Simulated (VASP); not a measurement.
Input of a VASP 6.6.1 run:

File POSCAR:

```
SrGaGe
1.0
    4.2694062071      0.0000000000      0.0000000000
   -2.1347031036      3.6974142344      0.0000000000
    0.0000000000      0.0000000000      4.7116895000
Sr Ga Ge
1 1 1
Direct
    0.0000000000      0.0000000000      0.0000000000
    0.3333333300      0.6666666700      0.5000000000
    0.6666666700      0.3333333300      0.5000000000
```

The input INCAR.step1:

```
PREC     = Accurate       # precision mode
ENCUT    = 520            # plane-wave cutoff, eV
ISMEAR   = 0              # smearing method
SIGMA    = 0.1            # smearing width, eV
LREAL    = False          # projectors in reciprocal space
LASPH    = True           # aspherical terms in the spheres
NELM     = 100            # most SCF steps
NBANDS   = 26             # bands
GGA      = PE             # functional
ALGO     = Normal         # electronic algorithm
EDIFF    = 1E-4           # SCF threshold, eV
LWAVE    = True           # write WAVECAR
LCHARG   = False          # write CHGCAR
```

File INCAR.step2:

```
PREC     = Accurate       # precision mode
ENCUT    = 520            # plane-wave cutoff, eV
EDIFF    = 1E-6           # SCF threshold, eV
ISMEAR   = 0              # smearing method
SIGMA    = 0.1            # smearing width, eV
LREAL    = False          # projectors in reciprocal space
LASPH    = True           # aspherical terms in the spheres
NELM     = 100            # most SCF steps
ALGO     = Normal         # electronic algorithm
ISIF     = 2              # what is computed and relaxed
LWAVE    = False          # write WAVECAR
LCHARG   = False          # write CHGCAR
METAGGA  = R2SCAN         # meta-GGA
LMIXTAU  = True         
NBANDS   = 26             # bands
ISTART   = 1
```

KPOINTS

```
Automatic mesh
0
Gamma
  6 6 4
```

Potentials or basis: VASP PAW PBE potentials, release 64 (Sr_sv, Ga_d, Ge_d).

Run with:

```bash
$ cat potpaw_PBE.64/Sr_sv/POTCAR potpaw_PBE.64/Ga_d/POTCAR potpaw_PBE.64/Ge_d/POTCAR > POTCAR
$ cp INCAR.step1 INCAR
$ mpirun -np 1 vasp_std > vasp.out
$ cp INCAR.step2 INCAR
$ mpirun -np 1 vasp_std > vasp.out
```

**Question.** Estimate the pressure.

**Answer.** 0.4 GPa.

Stress tensor (GPa, compression positive):
```
0.45 0.00 0.00
0.00 0.45 0.00
0.00 0.00 0.22
```

Caveat: the PAW data sets were made with another functional, which shifts forces and pressure a little.

Timing: the r2SCAN single point behind this (3 atoms in its input) took 82 s (wall time) on one MPI rank of Intel Xeon Platinum 8375C (Ice Lake). The host was shared with other jobs, which can slow a run.
